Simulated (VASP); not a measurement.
Write an ASE script for VASP 6.6.1 that does the following.

* Task: single point
* Functional: PBEsol
* Potentials or basis: VASP PAW PBE potentials, release 64 (Ca_sv, Mg_pv)
* Cutoff: 520 eV
* k mesh: 8 × 8 × 2
* Occupations: gaussian, width 0.05 eV
* Spin: no spin polarisation
* Further INCAR settings: ALGO = Normal; EDIFF = 1.00e-06; NBANDS = 36

The structure of CaMg lies in CaMg.cif:

```cif
data_CaMg
_cell_length_a 3.68739907
_cell_length_b 3.68739907
_cell_length_c 16.78171400
_cell_angle_alpha 90.00000000
_cell_angle_beta 90.00000000
_cell_angle_gamma 120.00000000
_space_group_name_H-M_alt 'P-6m2'
_space_group_name_Hall 'P -6 2'
_space_group_IT_number 187
loop_
_space_group_symop_operation_xyz
'x,y,z'
'-x+y,-x,-z'
'-y,x-y,z'
'x,y,-z'
'-x+y,-x,z'
'-y,x-y,-z'
'-y,-x,-z'
'x,x-y,z'
'-x+y,y,-z'
'-y,-x,z'
'x,x-y,-z'
'-x+y,y,z'
loop_
_atom_site_label
_atom_site_type_symbol
_atom_site_symmetry_multiplicity
_atom_site_Wyckoff_symbol
_atom_site_fract_x
_atom_site_fract_y
_atom_site_fract_z
_atom_site_occupancy
Ca1 Ca 2 i 0.6666666667 0.3333333333 0.1942260000 1
Ca2 Ca 1 a 0.0000000000 0.0000000000 0.0000000000 1
Mg1 Mg 2 g 0.0000000000 0.0000000000 0.3576230000 1
Mg2 Mg 1 f 0.6666666667 0.3333333333 0.5000000000 1
```

The cell comes from a database or a generator and needn't be the stable form of this composition.

The input as run:

run.py

```python
from ase.calculators.vasp import Vasp
from ase.dft.bandgap import bandgap
from ase.io import read

atoms = read('CaMg.cif', primitive_cell=True, subtrans_included=False)
calc = Vasp(
    directory='calc',
    xc='pbesol',
    pp='PBE',
    setups='materialsproject',
    prec='Accurate',
    encut=520,
    ediff=1e-06,
    ismear=0,
    sigma=0.05,
    lreal=False,
    lasph=True,
    nelm=100,
    algo='Normal',
    isif=2,
    lwave=False,
    lcharg=False,
    kpts=[8, 8, 2],
    gamma=True,
    nbands=36,
)
atoms.calc = calc

print('energy (eV):', atoms.get_potential_energy())
print('free energy (eV):', atoms.get_potential_energy(force_consistent=True))
print('forces (eV/A):')
print(atoms.get_forces())
print('stress (eV/A^3, Voigt):', atoms.get_stress())
print('Fermi level (eV):', calc.get_fermi_level())
gap, top, bottom = bandgap(calc)
print('band gap (eV):', gap, 'from (spin, k, band)', top, 'to', bottom)
```

Potentials or basis: VASP PAW PBE potentials, release 64 (Ca_sv, Mg_pv).

The run is started by

```sh
$ python run.py
```

It gave:

```yaml
Pressure: -0.7 GPa
Largest_force: 0.034 eV/Å
Band_gap_on_the_k_mesh: none (metal or under the smearing width)
```

Caveat: the PAW data sets were made with another functional, which shifts forces and pressure a little.

It took 72 s on 1 thread of Intel(R) Xeon(R) 6975P-C (Granite Rapids), with other jobs on the host, peak memory 0.36 GiB.
